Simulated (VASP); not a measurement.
## A VASP study of VCrO4 (optB86b-vdW + U): structure first, properties next

How well does optB86b-vdW + U reproduce what experiment finds for VCrO4? The cell is relaxed first, and properties follow on it. The steps: full relaxation (optB86b-vdW + U), second relaxation, density, ELF and potential (optB86b-vdW + U), band structure (optB86b-vdW + U), total and projected DOS (optB86b-vdW + U) and zone-centre phonons (optB86b-vdW + U). The start is a cell from a database of measured crystal structures.

Method: optB86b-vdW, DFT+U (Cr d 4 eV, V d 5 eV), spin-polarised from a ferromagnetic start; plane waves and PAW (V_sv, Cr_pv, O), in VASP 6.6.1.

The experiments to compare with:

“High-pressure characterization of multifunctional CrVO4” (2020, arxiv:2004.08072) reports for CrVO4, orthorhombic CrVO4-type (phase III), by powder XRD (solid-state synthesised polycrystal, 300 K): lattice constant a (a, Cmcm cell) 5.568 ± 0.004 Å [atomic positions fixed to database values, not refined]; lattice constant b (b, Cmcm cell) 8.208 ± 0.007 Å [atomic positions fixed to database values, not refined]; lattice constant c (c, Cmcm cell) 5.977 ± 0.003 Å [atomic positions fixed to database values, not refined].

Report form: the programs' logs are mostly left out.

**1. The starting structure**

Before any relaxation, the start is as follows. It takes space group Cmcm (No. 63, orthorhombic). The conventional cell has a = 5.568 Å, b = 8.208 Å, c = 5.977 Å, α = 90.00°, β = 90.00°, γ = 90.00°. V has 4 O at 1.63 to 1.71 Å nearest. Nearest to Cr lie 6 O at 1.98 to 2.05 Å. Nearest to O lie 1 V at 1.63 Å and 1 Cr at 1.98 Å. Nearest to O lie 1 V at 1.71 Å and 2 Cr at 2.05 Å. Farther neighbours and most contacts between anions are not listed.

**2. Full relaxation (optB86b-vdW + U)**

The start need not lie at this functional's minimum. ISIF = 3 frees volume, shape and positions, and EDIFFG sets the threshold on forces and stress at which the search stops. optB86b-vdW pairs nonlocal correlation with a less repulsive exchange of B86b form. LUSE_VDW switches on a nonlocal correlation term for dispersion. A Hubbard U penalises fractional filling of the localised shell, which semilocal functionals favour.

Contents of INCAR:

```
SYSTEM = VCrO4
PREC = Accurate
ENCUT = 520
EDIFF = 1E-06
NELM = 100
ISMEAR = 0
SIGMA = 0.05
LREAL = .FALSE.
ALGO = Normal
GGA = MK
AGGAC = 0
LUSE_VDW = .TRUE.
PARAM1 = 0.1234
PARAM2 = 1
LASPH = .TRUE.
NBANDS = 73
ISPIN = 2
MAGMOM = 2 2 3 3 0 0 0 0 0 0 0 0
LDAU = .TRUE.
LDAUTYPE = 2
LDAUL = 2 2 -1
LDAUU = 5 4 0
LDAUJ = 0 0 0
LDAUPRINT = 1
LMAXMIX = 4
LORBIT = 11
LWAVE = .FALSE.
LCHARG = .FALSE.
KPAR = 8
IBRION = 2
NSW = 60
ISIF = 3
EDIFFG = -0.01
```

Contents of POSCAR:

```
VCrO4
1.0
    2.7840000000     -4.1040000000      0.0000000000
    2.7840000000      4.1040000000      0.0000000000
    0.0000000000      0.0000000000      5.9770000000
V Cr O
2 2 8
Direct
    0.6450000000      0.3550000000      0.2500000000
    0.3550000000      0.6450000000      0.7500000000
    0.0000000000      0.0000000000      0.0000000000
    0.0000000000      0.0000000000      0.5000000000
    0.7590000000      0.2410000000      0.0260000000
    0.2410000000      0.7590000000      0.5260000000
    0.2410000000      0.7590000000      0.9740000000
    0.7590000000      0.2410000000      0.4740000000
    0.7760000000      0.7260000000      0.2500000000
    0.2240000000      0.2740000000      0.7500000000
    0.7260000000      0.7760000000      0.7500000000
    0.2740000000      0.2240000000      0.2500000000
```

Contents of KPOINTS:

```
Automatic mesh
0
Gamma
4 4 4
0 0 0
```

PAW data sets: V_sv, Cr_pv and O (PBE family, release 64).

Launch:

```
mpirun -np 8 vasp_std
```

It took 90 min on 8 MPI ranks of AMD EPYC 7R43, shared host; peak memory 8 GiB.

The magnetic state follows from one typed start and may not be the lowest. The gap is read on the k-mesh alone, so it is an upper bound where the band edges lie off the mesh, and a coarse mesh can show a gap where there is none. The PAW data sets were made with PBE, which is usual practice but a small mismatch for other functionals. The run keeps the 8 symmetry operations of its start, so it cannot find a distortion of lower symmetry.

Relaxation path (22 of 37):

```
step  energy less that of the first step (eV)  largest force (eV/Å)  pressure (GPa)  volume (Å³)
   1                                   0.0000                3.7570           14.62       136.58
   3                                  -0.9433                0.6831           -2.42       143.44
   4                                  -0.9463                0.5877           -1.77       143.10
   6                                  -0.9327                1.7817            1.83       141.44
   8                                  -1.0026                0.2219            0.35       141.76
  10                                  -1.0100                0.0652            0.55       142.01
  11                                  -1.0123                0.0820            0.75       142.22
  13                                  -1.0158                0.1054           -0.28       143.06
  15                                  -1.0170                0.0729           -0.24       143.19
  16                                  -1.0177                0.0351           -0.01       143.01
  18                                  -1.0180                0.0352           -0.01       142.98
  20                                  -1.0183                0.0161           -0.06       142.98
  22                                  -1.0183                0.0458           -0.01       142.94
  23                                  -1.0183                0.0364            0.02       142.95
  25                                  -1.0183                0.0336           -0.05       142.95
  27                                  -1.0184                0.0291            0.02       142.92
  28                                  -1.0185                0.0204            0.08       142.85
  30                                  -1.0185                0.0336            0.14       142.78
  32                                  -1.0186                0.0263            0.03       142.79
  34                                  -1.0187                0.0292           -0.06       142.80
  35                                  -1.0187                0.0132           -0.02       142.77
  37                                  -1.0187                0.0095           -0.02       142.75
```

```
conventional cell, symmetrised  before  after  change
                         a (Å)   5.568  5.646  +1.4 %
                         b (Å)   8.208  8.285  +0.9 %
                         c (Å)   5.977  6.103  +2.1 %
              volume (Å³/atom)   11.38  11.90  +4.5 %
```

The atoms that moved most (Å, as changes of fractional coordinates times the final cell):

```
atom      dx      dy     dz  length
 O10  -0.089  -0.051  0.000   0.102
 O12  -0.089   0.051  0.000   0.102
  O9   0.089   0.051  0.000   0.102
 O11   0.089  -0.051  0.000   0.102
  V1   0.000   0.031  0.000   0.031
  V2   0.000  -0.031  0.000   0.031
  O5   0.000  -0.019  0.006   0.020
  O6   0.000   0.019  0.006   0.020
```

Final coordinates:

```xyz
12
Lattice="2.8230 -4.1427 0.0000 2.8230 4.1427 0.0000 0.0000 0.0000 6.1030" Properties=species:S:1:pos:R:3 pbc="T T T"
V     2.8230   -1.1704    1.5258
V     2.8230    1.1704    4.5773
Cr    0.0000    0.0000    0.0000
Cr    0.0000    0.0000    3.0515
O     2.8230   -2.1648    0.1647
O     2.8230    2.1648    3.2162
O     2.8230    2.1648    5.9383
O     2.8230   -2.1648    2.8868
O     4.3287   -0.1564    1.5258
O     1.3173    0.1564    4.5773
O     4.3287    0.1564    4.5773
O     1.3173   -0.1564    1.5258
```

A gap read on the k-mesh alone can miss the band edges.

Numbers from this step:

```yaml
electrons: 98
bands: 73
irreducible_k_points: 21
symmetry_operations: 8
free_energy_toten: -63.8871 eV
fermi_energy: 2.890 eV
pressure: -0.01594 GPa
moment_of_the_cell_from_the_last_line_of_the_log: 6 μB
metallic_judged_on_the_points_sampled: no
valence_top_at_k: 0.5, 0.5, 0
conduction_bottom_at_k: 0, 0, 0
least_direct_gap_at_k: 0.5, 0, 0
scf_cycles_over_all_ionic_steps: 261
gap_on_the_k_mesh: 2.121 eV
least_direct_gap_on_the_k_mesh: 2.346 eV
```

Spin moment in the PAW sphere by atom:

```
atom  spin moment in the PAW sphere (μB)
  V1                                0.15
  V2                                0.15
 Cr3                                2.92
 Cr4                                2.92
  O5                               -0.05
  O6                               -0.05
  O7                               -0.05
  O8                               -0.05
  O9                               -0.04
 O10                               -0.04
 O11                               -0.04
 O12                               -0.04
```

It ends with a largest force of 0.010 eV/Å and a pressure of -0.02 GPa. The volume lies +4.5 % from that of the database's start.

**3. Second relaxation**

The basis stayed that of the start cell while the cell moved. A rerun from the cell reached resets it; the error of the finite cutoff stays. The mesh changes with the cell too.

Changes to INCAR since step 2:

```diff
@@ -28,3 +28,4 @@
 LCHARG = .FALSE.
-KPAR = 8
+KPAR = 4
+NCORE = 2
 IBRION = 2
```

Contents of POSCAR:

```
VCrO4
1.0
    2.8230055340     -4.1427358862      0.0000000000
    2.8230055340      4.1427358862      0.0000000000
    0.0000000000      0.0000000000      6.1030386435
V Cr O
2 2 8
Direct
    0.6412579368      0.3587420632      0.2500000000
    0.3587420632      0.6412579368      0.7500000000
    0.0000000000      0.0000000000      0.0000000000
    0.0000000000      0.0000000000      0.5000000000
    0.7612762714      0.2387237286      0.0269905369
    0.2387237286      0.7612762714      0.5269905369
    0.2387237286      0.7612762714      0.9730094631
    0.7612762714      0.2387237286      0.4730094631
    0.7855612089      0.7478143723      0.2500000000
    0.2144387911      0.2521856277      0.7500000000
    0.7478143723      0.7855612089      0.7500000000
    0.2521856277      0.2144387911      0.2500000000
```

Contents of KPOINTS:

```
Automatic mesh
0
Gamma
4 4 3
0 0 0
```

Launch:

```
mpirun -np 8 vasp_std
```

Elapsed: 2.3 min, on 8 MPI ranks; peak memory 4 GiB.

Little changed from the start: no atom moved by 0.005 Å and no cell edge by 0.1 %.

Numbers from this step:

```yaml
irreducible_k_points: 14
free_energy_toten: -63.8977 eV
fermi_energy: 3.020 eV
pressure: 0.07574 GPa
scf_cycles_over_all_ionic_steps: 21
gap_on_the_k_mesh: 2.122 eV
```

It ends with a largest force of 0.009 eV/Å and a pressure of 0.08 GPa. The volume moved by under 0.01 %: the run met its threshold at the first step.

**4. Density, ELF and potential (optB86b-vdW + U)**

The relaxed cell gets a fresh self-consistent run, on a basis set for its own volume, to fix the density and to check the remaining stress.

Changes to INCAR since step 3:

```diff
@@ -27,8 +27,6 @@
 LWAVE = .FALSE.
-LCHARG = .FALSE.
-KPAR = 4
+LCHARG = .TRUE.
 NCORE = 2
-IBRION = 2
-NSW = 60
-ISIF = 3
-EDIFFG = -0.01
+ISIF = 2
+LELF = .TRUE.
+LVHAR = .TRUE.
```

POSCAR is that of step 3.

KPOINTS is that of step 3.

Launch:

```
mpirun -np 8 vasp_std
```

The job ended after 84 s (8 MPI ranks; peak memory 2 GiB; 11 min of CPU time).

With spin, VASP writes an ELF for each channel.

This step gave:

```
SCF cycles   : 20
bands        : 76
Fermi energy : 3.042 eV
pressure     : 0.07979 GPa
```

Valence electrons inside each PAW sphere by angular momentum. Sphere charges, by row:

```
atom  s (e)  p (e)  d (e)  tot (e)
  V1  2.394  6.412  3.061    11.87
  V2  2.394  6.412  3.061    11.87
 Cr3  0.277   6.32  3.911    10.51
 Cr4  0.277   6.32  3.911    10.51
  O5  1.582  3.431      0    5.013
  O6  1.582  3.431      0    5.013
  O7  1.582  3.431      0    5.013
  O8  1.582  3.431      0    5.013
  O9  1.559  3.484      0    5.043
 O10  1.559  3.484      0    5.043
 O11  1.559  3.484      0    5.043
 O12  1.559  3.484      0    5.043
```

Spin density in the bc plane of the conventional cell at fractional x = 0.000, with atoms of V and Cr and O within 0.2 Å of it.

Values in e/Å³, 9 rows by 16 columns, each cell a mean:
```
 1.8  0.4  0.0  0.0  0.0  0.0  0.0  0.0  0.0  0.0  0.0  0.0 -0.1  0.0  0.1  1.4
 0.1  0.0  0.0  0.0  0.0  0.0  0.0  0.0  0.0  0.0  0.1  0.0  0.0  0.0  0.0  0.1
 0.0  0.0  0.0  0.0  0.0  0.0  0.0  0.0  0.0  0.1  0.1  0.0  0.0  0.0  0.0  0.0
 1.1  0.3  0.0  0.0  0.0  0.0  0.0  0.0  0.0  0.0  0.0  0.0  0.0  0.0  0.1  0.9
 2.8  0.3  0.0 -0.1  0.0  0.0  0.0  0.0  0.0  0.0  0.0  0.0 -0.1  0.0  0.1  2.0
 0.6  0.2  0.0  0.0  0.0  0.0  0.0  0.0  0.0  0.0  0.0  0.0  0.0  0.0  0.1  0.5
 0.0  0.0  0.0  0.0  0.0  0.1  0.1  0.0  0.0  0.0  0.0  0.0  0.0  0.0  0.0  0.0
 0.3  0.1  0.0  0.0  0.0  0.0  0.0  0.0  0.0  0.0  0.0  0.0  0.0  0.0  0.1  0.2
 2.4  0.3  0.0 -0.1  0.0  0.0  0.0  0.0  0.0  0.0  0.0  0.0  0.0  0.0  0.1  1.8
```
Columns run along b (8.3 Å), rows up along c (6.1 Å), edges of the conventional cell, whose origin can differ from the input's. Atoms in or near the plane, at fractional coordinates: V at (0.36, 0.25), V at (0.64, 0.75), Cr at (0.00, 0.00), Cr at (0.00, 0.50), O at (0.24, 0.03), O at (0.76, 0.53), O at (0.76, 0.97), O at (0.24, 0.47).

ELF of up spins in the bc plane of the conventional cell at fractional x = 0.000, with atoms of V and Cr and O within 0.2 Å of it. It is the smooth field of the valence electrons, not physical close to the nuclei.

Ten even steps from '_' (0.01) to '@' (0.83), each cell a mean:
```
..--::++@@@@@@@@**..________::##%%**##%%--::::
====::::**%%%%**::________..::==##%%@@##::--++
......__..----::________..++##**++++**==....::
________________________::######**::....______
..________....__________::######++----::____..
--::....--****==..______..==++++++##%%++::::--
--++::--%%@@@@%%==__________..++%%##%%%%----==
__::..**@@%%@@@@**::________==%%@@**##@@--....
..::..**@@**##%%==..________--%%@@@@@@##::--::
====::++%%%%%%++--::________..++%%@@##==..====
::::..::++**==**####--________..----::____....
________....==####%%==________________________
..____..----==####%%==____________..__________
----..--##%%**++++++::________::++**==::..::--
--==::**@@##%%**--..________::**@@@@@@++::====
__....**@@**%%@@**::________==%%@@%%%%%%::::..
```
Columns run along b (8.3 Å), rows up along c (6.1 Å), edges of the conventional cell, whose origin can differ from the input's. Atoms in or near the plane, at fractional coordinates: V at (0.36, 0.25), V at (0.64, 0.75), Cr at (0.00, 0.00), Cr at (0.00, 0.50), O at (0.24, 0.03), O at (0.76, 0.53), O at (0.76, 0.97), O at (0.24, 0.47).

Valence density in the bc plane of the conventional cell at fractional x = 0.000, with atoms of V and Cr and O within 0.2 Å of it. It is the smooth field of the valence electrons, not physical close to the nuclei.

Values in e/Å³, 9 rows by 16 columns, each cell a mean:
```
 6  1  1  2  2  0  0  0  0  0  1  3  5  2  1  5
 0  0  0  0  0  0  0  0  0  3  7  3  1  0  0  0
 0  0  0  0  0  0  0  0  0  5 10  4  0  0  0  0
 4  1  0  1  1  0  0  0  0  0  1  2  4  1  0  3
10  2  1  5  5  1  0  0  0  0  0  3  5  2  1  7
 2  0  0  2  2  2  2  0  0  0  0  0  0  0  0  1
 0  0  0  0  2 10  9  1  0  0  0  0  0  0  0  0
 1  0  0  1  2  4  3  0  0  0  0  0  0  0  0  1
 8  2  1  5  5  1  0  0  0  0  0  2  4  1  1  6
```
Columns run along b (8.3 Å), rows up along c (6.1 Å), edges of the conventional cell, whose origin can differ from the input's. Atoms in or near the plane, at fractional coordinates: V at (0.36, 0.25), V at (0.64, 0.75), Cr at (0.00, 0.00), Cr at (0.00, 0.50), O at (0.24, 0.03), O at (0.76, 0.53), O at (0.76, 0.97), O at (0.24, 0.47).

In this run the pressure is 0.08 GPa, small enough to go on; single stress components reach 0.12 GPa.

[end of part 1 of 2]

[Lines on the potential files, build, host, timing and source positions are cut from VASP's logs without a mark.]

[Logs are printed without paths, hosts, clocks, repeated set-up lines and the standing remarks that a program may print on its own settings, such as how far it seeks lower states.]

[Hosts, paths, dates, database ids (printed as entryN), source tags and the programs' standing remarks are cut or masked in the printed files.]

[A measured line is paired with the nearest computed mode of its activity, which favours agreement.]

[In band tables of VASP the shares of atoms and orbitals are scaled to a sum of 1 inside the atoms' spheres.]
